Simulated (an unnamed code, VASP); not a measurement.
## AgBr: VASP beside the unnamed code

Wanted: the spread between two codes on one cell, functional and k mesh.

Program: the unnamed code. Level of theory: plane waves, with VASP 6.6.1 beside it; band structure at HSE03. Results are calculated unless marked as measured.

The database entry behind the starting cell differs from later determinations by our own check (about 0.6 % short of the room-temperature cell), so it need not match the best structure at ambient conditions.

## Step 1: The starting structure

Symmetry: Fm-3m, No. 225, cubic system. Conventional cell: a = 5.740 Å, b = 5.740 Å, c = 5.740 Å, α = 90.00°, β = 90.00°, γ = 90.00°. Ag has 6 Br at 2.87 Å nearest. Nearest to Br lie 6 Ag at 2.87 Å. Farther neighbours and most contacts between anions are not listed.

Coordinates:

```cif
data_structure
_symmetry_space_group_name_H-M 'P 1'
_symmetry_Int_Tables_number 1
_cell_length_a 4.0590
_cell_length_b 4.0590
_cell_length_c 4.0590
_cell_angle_alpha 60.000
_cell_angle_beta 60.000
_cell_angle_gamma 60.000
_cell_volume 47.29
loop_
_atom_site_label
_atom_site_type_symbol
_atom_site_fract_x
_atom_site_fract_y
_atom_site_fract_z
_atom_site_occupancy
Ag1 Ag 0.00000 0.00000 0.00000 1
Br2 Br 0.50000 0.50000 0.50000 1
```

## Step 2: VASP: band structure, HSE03

The same path points are solved in both programs, so levels can be compared one by one.

Lines of VASP's logs that name or quote its potential files are left out.

The run reads the wave functions of an earlier VASP run, which isn't shown here.

Input file INCAR:

```
SYSTEM = AgBr
PREC = Accurate
ENCUT = 400
EDIFF = 1E-06
NELM = 100
ISMEAR = 0
SIGMA = 0.02
LREAL = .FALSE.
ALGO = Normal
LHFCALC = .TRUE.
AEXX = 0.25
GGA = PE
HFSCREEN = 0.3
LASPH = .TRUE.
NBANDS = 15
PRECFOCK = Fast
LORBIT = 11
LWAVE = .FALSE.
LCHARG = .FALSE.
KPAR = 4
```

Input file POSCAR:

```
AgBr
1.0
    0.0000000000      2.8701500000      2.8701500000
    2.8701500000      0.0000000000      2.8701500000
    2.8701500000      2.8701500000      0.0000000000
Ag Br
1 1
Direct
    0.0000000000      0.0000000000      0.0000000000
    0.5000000000      0.5000000000      0.5000000000
```

Input file KPOINTS:

```
Automatic mesh
0
Gamma
4 4 4
0 0 0
```

Input file KPOINTS_OPT:

```
Line mode
6
Line-mode
Reciprocal
  0.00000000   0.00000000   0.00000000 GAMMA
  0.50000000   0.00000000   0.50000000 X

  0.50000000   0.00000000   0.50000000 X
  0.50000000   0.25000000   0.75000000 W

  0.50000000   0.25000000   0.75000000 W
  0.37500000   0.37500000   0.75000000 K

  0.37500000   0.37500000   0.75000000 K
  0.00000000   0.00000000   0.00000000 GAMMA

  0.00000000   0.00000000   0.00000000 GAMMA
  0.50000000   0.50000000   0.50000000 L

  0.50000000   0.50000000   0.50000000 L
  0.62500000   0.25000000   0.62500000 U

  0.62500000   0.25000000   0.62500000 U
  0.50000000   0.25000000   0.75000000 W

  0.50000000   0.25000000   0.75000000 W
  0.50000000   0.50000000   0.50000000 L

  0.50000000   0.50000000   0.50000000 L
  0.37500000   0.37500000   0.75000000 K

  0.62500000   0.25000000   0.62500000 U
  0.50000000   0.00000000   0.50000000 X
```

PAW data sets: Ag and Br (PBE family, release 64).

Started as:

```sh
> mpirun -np 4 vasp_std
```

Numbers of over 12 decimals in the logs are rounded to 6 here.

Output:

```text
[banner, memory and clock lines left out]
running    4 mpi-ranks, on    1 nodes
 distrk:  each k-point on    1 cores,    4 groups
 distr:  one band on    1 cores,    1 groups

 POSCAR found type information on POSCAR AgBr
 POSCAR found :  2 types and       2 ions
 LDA part: xc-table for (Slater+PW92), standard interpolation
 found WAVECAR, reading the header
 POSCAR, INCAR and KPOINTS ok, starting setup
 FFT: planning ... GRIDC
 FFT: planning ... GRID_SOFT
 FFT: planning ... GRID
 reading WAVECAR
 the WAVECAR file was read successfully
 initial charge from wavefunction
 entering main loop
       N       E                     dE             d eps       ncg     rms          rms(c)
DAV:   1    -0.588242368441E+01   -0.58824E+01   -0.36833E-01   240   0.715E+00    0.124E+00
DAV:   2    -0.587840100245E+01    0.40227E-02   -0.58853E-02   240   0.302E+00    0.802E-01
DAV:   3    -0.587782081721E+01    0.58019E-03   -0.69535E-03   268   0.964E-01    0.511E-01
DAV:   4    -0.587783139314E+01   -0.10576E-04   -0.35070E-04   275   0.161E-01    0.302E-01
DAV:   5    -0.587781017597E+01    0.21217E-04   -0.30766E-05   261   0.574E-02    0.177E-01
DAV:   6    -0.587780783033E+01    0.23456E-05   -0.12907E-05   268   0.272E-02    0.107E-01
DAV:   7    -0.587780723297E+01    0.59735E-06   -0.13101E-06   183   0.103E-02
   1 F= -.58778072E+01 E0= -.58778072E+01  d E =-.176451E-27
 Start KPOINTS_OPT (optional k-point list driver)
k-point batch [1-8\60]
       N       E                     dE             ncg
DAV:   1     0.660232678408E+03   -0.22359E+04      248
DAV:   2    -0.189415011832E+03   -0.84965E+03      268
DAV:   3    -0.226473430661E+03   -0.37058E+02      282
DAV:   4    -0.226885867156E+03   -0.41244E+00      317
DAV:   5    -0.226888025291E+03   -0.21581E-02      303
DAV:   6    -0.226888040994E+03   -0.15703E-04      296
DAV:   7    -0.226888041172E+03   -0.17792E-06      218
[...]
k-point batch [57-60\60]
       N       E                     dE             ncg
DAV:   1     0.247593753082E+04   -0.20024E+04      136
DAV:   2     0.210916074017E+04   -0.36678E+03      162
DAV:   3     0.209460531015E+04   -0.14555E+02      141
DAV:   4     0.209445623440E+04   -0.14908E+00      169
DAV:   5     0.209445548022E+04   -0.75418E-03      148
DAV:   6     0.209445547479E+04   -0.54337E-05      141
DAV:   7     0.209445547473E+04   -0.62776E-07      109
```

Parts of OUTCAR (step 2):

```text
ion  position               nearest neighbor table
   1  0.000  0.000  0.000-   2 2.87   2 2.87   2 2.87   2 2.87   2 2.87   2 2.87
   2  0.500  0.500  0.500-   1 2.87   1 2.87   1 2.87   1 2.87   1 2.87   1 2.87

  LATTYP: Found a face centered cubic cell.
 ALAT       =     5.7403000000

 Subroutine GETGRP returns: Found 48 space group operations
 (whereof 48 operations were pure point group operations)

The static configuration has the point symmetry O_h .

 Found      8 irreducible k-points:

   k-points           NKPTS =      8   k-points in BZ     NKDIM =     64   number of bands    NBANDS=     15

   dimension x,y,z NGX =    28 NGY =   28 NGZ =   28
   dimension x,y,z NGXF=    56 NGYF=   56 NGZF=   56

   ENCUT  =  400.0 eV  29.40 Ry    5.42 a.u.   6.62  6.62  6.62*2*pi/ulx,y,z

   NELECT =      18.0000    total number of electrons

 k-points in reciprocal lattice and weights: Automatic mesh
   0.00000000  0.00000000  0.00000000       0.016
   0.25000000  0.00000000  0.00000000       0.125
   0.50000000  0.00000000  0.00000000       0.062
   0.25000000  0.25000000  0.00000000       0.094
   0.50000000  0.25000000  0.00000000       0.375
  -0.25000000  0.25000000  0.00000000       0.188
   0.50000000  0.50000000  0.00000000       0.047
  -0.25000000  0.50000000  0.25000000       0.094

  exchange ACFDT corr.  =         0.00000000  see jH, gK, PRB 81, 115126

 average (electrostatic) potential at core
       1 -67.6107       2 -58.4620

 E-fermi :   2.9883

 k-point     1 :       0.0000    0.0000    0.0000
  band No.  band energies     occupation
    ...
      5      -0.4423      2.00000
      6      -0.4423      2.00000
      7       1.0068      2.00000
      8       1.0068      2.00000
      9       1.0068      2.00000
     10       4.6402      0.00000
     11      13.8957      0.00000
     12      13.8957      0.00000
     13      13.8957      0.00000
     14      15.0665      0.00000
    ...

 k-point     2 :       0.2500    0.0000    0.0000
  band No.  band energies     occupation
    ...
      5      -0.2986      2.00000
      6      -0.2986      2.00000
      7       0.2656      2.00000
      8       2.0655      2.00000
      9       2.0655      2.00000
     10       6.8303      0.00000
     11      11.2004      0.00000
     12      12.2928      0.00000
     13      12.2928      0.00000
     14      15.3121      0.00000
    ...

 k-point     3 :       0.5000    0.0000    0.0000
  band No.  band energies     occupation
    ...
      5      -0.1450      2.00000
      6      -0.1449      2.00000
      7       0.3391      2.00000
      8       2.8369      2.00000
      9       2.8369      2.00000
     10       7.5914      0.00000
     11      10.7808      0.00000
     12      10.7808      0.00000
     13      10.9492      0.00000
     14      16.3173      0.00000
    ...

  energy-cutoff  :      400.00
  volume of cell :       47.29
      direct lattice vectors                 reciprocal lattice vectors
     0.000000000  2.870150000  2.870150000    -0.174206923  0.174206923  0.174206923
     2.870150000  0.000000000  2.870150000     0.174206923 -0.174206923  0.174206923
     2.870150000  2.870150000  0.000000000     0.174206923  0.174206923 -0.174206923

 POSITION                                       TOTAL-FORCE (eV/Angst)
 -----------------------------------------------------------------------------------
      0.00000      0.00000      0.00000         0.000000     -0.000000      0.000000
      2.87015      2.87015      2.87015        -0.000000      0.000000     -0.000000
 -----------------------------------------------------------------------------------
    total drift:                               -0.000000     -0.000000     -0.000000

  FREE ENERGIE OF THE ION-ELECTRON SYSTEM (eV)
  ---------------------------------------------------
  free  energy   TOTEN  =        -5.8778072330 eV

  energy  without entropy=       -5.8778072330  energy(sigma->0) =       -5.87780723

 total charge
# of ion       s       p       d       tot
------------------------------------------
    1        0.203   0.144   9.421   9.767
    2        1.608   3.260   0.022   4.889
--------------------------------------------------
tot          1.811   3.403   9.443  14.657

[... 3 further parts left out ...]
```

Spin-orbit coupling is off here; it would split degenerate levels.

(Continued in part 2 of 2.)

[Lines on the potential files, build, host, timing and source positions are cut from VASP's logs without a mark.]

[Logs are printed without paths, hosts, clocks, repeated set-up lines and the standing remarks that a program may print on its own settings, such as how far it seeks lower states.]

[Hosts, paths, dates, database ids (printed as entryN), source tags and the programs' standing remarks are cut or masked in the printed files.]
